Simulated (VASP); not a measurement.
Y3Sn, 4 atoms in the cell. Symmetry: I4mm, No. 107, tetragonal system. Conventional cell: a = 4.825 Å, b = 4.825 Å, c = 10.692 Å, α = 90.00°, β = 90.00°, γ = 90.00°. Y (site symmetry 2mm) has 8 Y at 3.41 to 3.62 Å and 4 Sn at 3.56 to 3.64 Å as nearest neighbours. Y (site symmetry 4mm) is surrounded by 4 Sn at 3.41 Å and 8 Y at 3.58 to 3.62 Å. Sn (site symmetry 4mm) has 12 Y at 3.41 to 3.64 Å as nearest neighbours. The cell comes from a database or a generator and needn't be the stable form of this composition. The cell isn't the ideal one: strained and moved within a subgroup.

| Quantity | Value |
| --- | --- |
| Program | VASP 6.6.1 |
| Task | single point |
| Functional | PBE |
| Potentials or basis | VASP PAW PBE potentials, release 64 (Y_sv, Sn_d) |
| Cutoff | 520 eV |
| k mesh | 12 × 12 × 12 |
| Occupations | gaussian, width 0.1 eV |
| Spin | no spin polarisation |
| Dipole correction | no |
| Further INCAR settings | ALGO = Fast; EDIFF = 1e-06; NBANDS = 32 |

Potentials or basis: VASP PAW PBE potentials, release 64 (Y_sv, Sn_d).

Launch:

```sh
$ cat potpaw_PBE.64/Y_sv/POTCAR potpaw_PBE.64/Sn_d/POTCAR > POTCAR
$ mpirun -np 1 vasp_std > vasp.out
```

Hardware: 1 thread of AMD EPYC 9R45 (Zen 5), with other jobs on the host.

Q: Estimate the wall time of this run.

A: It took 30 min on 1 thread of AMD EPYC 9R45 (Zen 5), on a shared host, peak memory 0.74 GiB. Counts: scf iterations 36, k points 163.
